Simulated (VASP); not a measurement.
SrTe (rock salt): the lattice constant a from VASP (plane waves, PAW) at several levels of theory. Static lattice. The measured value holds thermal and zero-point effects that the static calculation lacks.

```tsv
level	lattice constant a (Å)	error against measurement
LDA	6.536	-1.8 %
PBE	6.725	+1.0 %
PBEsol	6.616	-0.6 %
RPBE	6.822	+2.5 %
AM05	6.649	-0.2 %
PBE-D3(BJ)	6.625	-0.5 %
optB88-vdW	6.681	+0.3 %
rev-vdW-DF2	6.660	+0.0 %
revTPSS	6.696	+0.6 %
SCAN	6.704	+0.7 %
r2SCAN	6.713	+0.8 %
r2SCAN+rVV10	6.679	+0.3 %
HSE06	6.695	+0.5 %
HSEsol	6.621	-0.6 %
```

Measured: 6.659 Å (as given by S. C. Rakesh Roshan et al., ACS Applied Energy Materials (2021), arXiv:2110.13857).

The cell of the LDA run:

```
CELL_PARAMETERS angstrom
      0.00000     3.26812     3.26812
      3.26812     0.00000     3.26812
      3.26812     3.26812     0.00000
ATOMIC_POSITIONS crystal
  Sr 0.00000 0.00000 0.00000
  Te 0.50000 0.50000 0.50000
```

Only levels that ran to the end are used. Left out are those held back, those with too coarse a band path, GW runs whose mesh misses a band edge, hybrids' fits of cells that aren't cubic and levels without matching references; a question may draw on a part of the rest.

The compound is SrTe in the rock salt structure.
